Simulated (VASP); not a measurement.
# V3Sb (Pm-3n) in VASP: single point with r2SCAN

Aim: the single point of V3Sb with r2SCAN.

Everything below comes from runs of VASP 6.6.1. Logs are shortened: lines on timing, memory, paths and dates and some standing lists are left out, and cuts for length are marked.

**1. The cell of the first run**

It takes space group Pm-3n (No. 223, cubic). Conventional cell: a = 4.905 Å, b = 4.905 Å, c = 4.905 Å, α = 90.00°, β = 90.00°, γ = 90.00°. V (site symmetry -4m2) has 10 V at 2.45 to 3.00 Å and 4 Sb at 2.74 Å within 3.2 Å. Within 3.6 Å of Sb (site symmetry m-3) lie 12 V at 2.74 Å.

**2. Single point, r2SCAN**

POSCAR

```
V3Sb
1.0
    4.9048950302      0.0000000000      0.0000000000
    0.0000000000      4.9048950302      0.0000000000
    0.0000000000      0.0000000000      4.9048950302
V Sb
6 2
Direct
    0.5000000000      0.2500000000      0.0000000000
    0.5000000000      0.7500000000      0.0000000000
    0.2500000000      0.0000000000      0.5000000000
    0.7500000000      0.0000000000      0.5000000000
    0.0000000000      0.5000000000      0.2500000000
    0.0000000000      0.5000000000      0.7500000000
    0.5000000000      0.5000000000      0.5000000000
    0.0000000000      0.0000000000      0.0000000000
```

INCAR.step1

```
SYSTEM = V3Sb
ALGO = Normal ; EDIFF = 1E-4
ENCUT = 520 ; GGA = PE
ISMEAR = -1 ; LASPH = .True.
LCHARG = .False. ; LREAL = .False.
LWAVE = .True. ; NBANDS = 54
NELM = 80 ; PREC = Accurate
SIGMA = 0.05
```

INCAR.step2

```
SYSTEM = V3Sb
ALGO = Normal ; EDIFF = 1E-6
ENCUT = 520 ; ISIF = 2
ISMEAR = -1 ; ISTART = 1
LASPH = .True. ; LCHARG = .True.
LELF = .True. ; LMIXTAU = .True.
LREAL = .False. ; LVHAR = .True.
LWAVE = .False. ; METAGGA = R2SCAN
NBANDS = 54 ; NELM = 80
PREC = Accurate ; SIGMA = 0.05
```

KPOINTS

```
k-points
0
Gamma
  8 8 8
  0 0 0
```

Potentials or basis: VASP PAW PBE potentials, release 64 (V_sv, Sb).

Launch:

```console
$ cat potpaw_PBE.64/V_sv/POTCAR potpaw_PBE.64/Sb/POTCAR > POTCAR
$ cp INCAR.step1 INCAR
$ mpirun -np 1 vasp_std > vasp.out
$ cp INCAR.step2 INCAR
$ mpirun -np 1 vasp_std > vasp.out
```

OUTCAR:

```text
SYSTEM = V3Sb
   EDIFF = 1E-6
   ENCUT = 520
   ISIF = 2
   ISMEAR = -1
   ISTART = 1
   LASPH = .True.
   LREAL = .False.
   METAGGA = R2SCAN
   NELM = 80
   PREC = Accurate

 ion  position               nearest neighbor table
   1  0.500  0.250  0.000-   2 2.45   2 2.45   8 2.74   7 2.74   7 2.74   8 2.74
   2  0.500  0.750  0.000-   1 2.45   1 2.45   8 2.74   7 2.74   7 2.74   8 2.74
   3  0.250  0.000  0.500-   4 2.45   4 2.45   8 2.74   8 2.74   7 2.74   7 2.74
   4  0.750  0.000  0.500-   3 2.45   3 2.45   8 2.74   8 2.74   7 2.74   7 2.74
   5  0.000  0.500  0.250-   6 2.45   6 2.45   8 2.74   7 2.74   8 2.74   7 2.74
   6  0.000  0.500  0.750-   5 2.45   5 2.45   8 2.74   7 2.74   8 2.74   7 2.74
   7  0.500  0.500  0.500-   1 2.74   2 2.74   3 2.74   4 2.74   5 2.74   6 2.74   1 2.74   2 2.74
                             3 2.74   4 2.74   5 2.74   6 2.74
   8  0.000  0.000  0.000-   1 2.74   2 2.74   3 2.74   4 2.74   5 2.74   6 2.74   3 2.74   4 2.74
                             5 2.74   6 2.74   1 2.74   2 2.74

  LATTYP: Found a simple cubic cell.
 ALAT       =     4.9048950302

  Lattice vectors:

 A1 = (   4.9048950302,   0.0000000000,   0.0000000000)
 A2 = (   0.0000000000,   4.9048950302,   0.0000000000)
 A3 = (   0.0000000000,   0.0000000000,   4.9048950302)

Analysis of symmetry for initial positions (statically):
=====================================================================
 Subroutine PRICEL returns:
 Original cell was already a primitive cell.

 Routine SETGRP: Setting up the symmetry group for a
 simple cubic supercell.

 Subroutine GETGRP returns: Found 48 space group operations
 (whereof 24 operations were pure point group operations)
 out of a pool of 48 trial point group operations.

The static configuration has the point symmetry T_h .
 The point group associated with its full space group is O_h .

Analysis of symmetry for dynamics (positions and initial velocities):
=====================================================================
 Subroutine PRICEL returns:
 Original cell was already a primitive cell.

 Routine SETGRP: Setting up the symmetry group for a
 simple cubic supercell.

 Subroutine GETGRP returns: Found 48 space group operations
 (whereof 24 operations were pure point group operations)
 out of a pool of 48 trial point group operations.

The dynamic configuration has the point symmetry T_h .
 The point group associated with its full space group is O_h .

 Subroutine INISYM returns: Found 48 space group operations
 (whereof 24 operations are pure point group operations),
 and found     1 'primitive' translations
[... 113 lines left out ...]
   ISIF   =      2    stress and relaxation
   ISYM   =      2    0-nonsym 1-usesym 2-fastsym
   POTIM  = 0.5000    time-step for ionic-motion
   TEBEG  =    0.0;   TEEND  =   0.0 temperature during run
   PSTRESS=    0.0 pullay stress
   NELECT =      88.0000    total number of electrons
   NUPDOWN=      -1.0000    fix difference up-down
   EMIN   =  10.00;   EMAX   =-10.00  energy-range for DOS
   EFERMI =   0.00;   METHOD = LEGACY
   ISMEAR =    -1;   SIGMA  =   0.05  broadening in eV -4-tet -1-fermi 0-gaus
   EFERMI_NEDOS =   21; number of points for ismear=-14 and -15
   IALGO  =     38    algorithm
   IMIX   =      4    mixing-type and parameters
     AMIX     =   0.40;   BMIX     =  1.00
     AMIX_MAG =   1.60;   BMIX_MAG =  1.00
  volume/ion in A,a.u.               =      14.75        99.54
  Fermi-wavevector in a.u.,A,eV,Ry     =   1.484588  2.805465 29.987269  2.204002
  Thomas-Fermi vector in A             =   2.598106
   LORBIT       =      0    0 simple, 1 ext, 2 COOP (PROOUT), +10 PAW based schemes
   METAGGA = R2SCAN    functional components
   LHFCALC =     F    Hartree Fock is set to
   AEXX    =    0.0000 exact exchange contribution
   IVDW    =     0    specifies the selected vdW correction
   LEPSILON=     F    determine dielectric tensor
   LRPA    =     F    only Hartree local field effects (RPA)
 non-spin polarized calculation
  energy-cutoff  :      520.00
  volume of cell :      118.00
 maximum number of plane-waves:      3196
   NGX = 19   NGY = 19   NGZ = 19

 number of electron      87.9999894 magnetization

 Free energy of the ion-electron system (eV)
  ---------------------------------------------------
  ext. energy  EPLUGINS =         0.00000000
  ---------------------------------------------------
  free energy    TOTEN  =      -138.35836804 eV

  energy without entropy =     -138.32669864  energy(sigma->0) =     -138.34253334

 E-fermi :  11.1310     XC(G=0): -13.6005

 val. band max:       11.1227542636   @ k =   0.5000   0.3750   0.2500
 cond. band min:      11.1359798233   @ k =   0.5000   0.3750   0.3750
 fundamental gap:      0.0132255597
 Fermi energy:        11.1309599978

 k-point     1 :       0.0000    0.0000    0.0000
  band No.  band energies     occupation
      1     -55.4624      2.00000
      2     -55.4132      2.00000
      3     -55.4132      2.00000
      4     -55.2663      2.00000
      5     -55.2663      2.00000
      6     -55.2663      2.00000
[... 1357 lines left out ...]
     53      12.9486      0.00000
     54      13.2450      0.00000

 [... further k-points ...]

------------------------ aborting loop because EDIFF is reached ----------------------------------------

  FORCE on cell =-STRESS in cart. coord.  units (eV):
  Direction    XX          YY          ZZ          XY          YZ          ZX
  --------------------------------------------------------------------------------------
  -------------------------------------------------------------------------------------
  Total        0.4905421      0.4905421      0.4905421     -0.0000000     -0.0000000      0.0000000
  in kB        6.6603596      6.6603596      6.6603596     -0.0000000     -0.0000000      0.0000000
  external PRESSURE =       6.6603596 kB  Pullay stress =       0.0000000 kB

 VOLUME and BASIS-vectors are now :
 -----------------------------------------------------------------------------
  energy-cutoff  :      520.00
  volume of cell :      118.00
      direct lattice vectors                 reciprocal lattice vectors
     4.904895030  0.000000000  0.000000000     0.203877961  0.000000000  0.000000000
     0.000000000  4.904895030  0.000000000     0.000000000  0.203877961  0.000000000
     0.000000000  0.000000000  4.904895030     0.000000000  0.000000000  0.203877961

 POSITION                                       TOTAL-FORCE (eV/Angst)
 -----------------------------------------------------------------------------------
      2.45245      1.22622      0.00000         0.000000      0.000000     -0.000000
      2.45245      3.67867      0.00000        -0.000000     -0.000000      0.000000
      1.22622      0.00000      2.45245        -0.000000      0.000000     -0.000000
      3.67867      0.00000      2.45245         0.000000     -0.000000      0.000000
      0.00000      2.45245      1.22622        -0.000000      0.000000     -0.000000
      0.00000      2.45245      3.67867        -0.000000      0.000000     -0.000000
      2.45245      2.45245      2.45245        -0.000000     -0.000000     -0.000000
      0.00000      0.00000      0.00000        -0.000000     -0.000000     -0.000000
 -----------------------------------------------------------------------------------
    total drift:                                0.000000      0.000000     -0.000000

  FREE ENERGIE OF THE ION-ELECTRON SYSTEM (eV)
  ---------------------------------------------------
  free  energy   TOTEN  =      -138.3583680376 eV

  energy  without entropy=     -138.3266986406  energy(sigma->0) =     -138.34253334
```

OSZICAR.step1:

```text
N       E                     dE             d eps       ncg     rms          rms(c)
DAV:   1     0.135144402087E+04    0.13514E+04   -0.50062E+04  3940   0.177E+03
DAV:   2     0.183353550312E+02   -0.13331E+04   -0.13104E+04  3828   0.600E+02
DAV:   3    -0.687723164592E+02   -0.87108E+02   -0.84423E+02  4894   0.159E+02
DAV:   4    -0.716837734514E+02   -0.29115E+01   -0.28830E+01  4768   0.275E+01
DAV:   5    -0.717407793042E+02   -0.57006E-01   -0.56837E-01  4834   0.398E+00    0.446E+01
DAV:   6    -0.644049293772E+02    0.73358E+01   -0.59259E+01  4254   0.442E+01    0.615E+00
DAV:   7    -0.640368592760E+02    0.36807E+00   -0.27681E+00  4342   0.961E+00    0.571E+00
DAV:   8    -0.639428621799E+02    0.93997E-01   -0.52254E-01  4622   0.238E+00    0.730E-01
DAV:   9    -0.639369588691E+02    0.59033E-02   -0.27442E-02  4656   0.703E-01    0.475E-01
DAV:  10    -0.639359001500E+02    0.10587E-02   -0.30782E-03  5102   0.313E-01    0.149E-01
DAV:  11    -0.639358502721E+02    0.49878E-04   -0.33297E-04  3496   0.101E-01
   1 F= -.63935850E+02 E0= -.63917362E+02  d E =-.369764E-01
```

Run time: 7.5 min. Hardware: 1 thread of Intel Xeon Platinum 8259CL at 2.50GHz (Skylake/Cascade Lake), shared host; peak memory 0.33 GiB.

Results:

* Free energy: -138.3584 eV
* Pressure: 0.7 GPa
* Band gap on the k mesh: zero (bands 44 and 45 overlap by 0.25 eV)

Caveat: the PAW data sets were made with another functional, which shifts forces and pressure a little; spin-orbit coupling is left out, which moves the levels of the heavy elements.
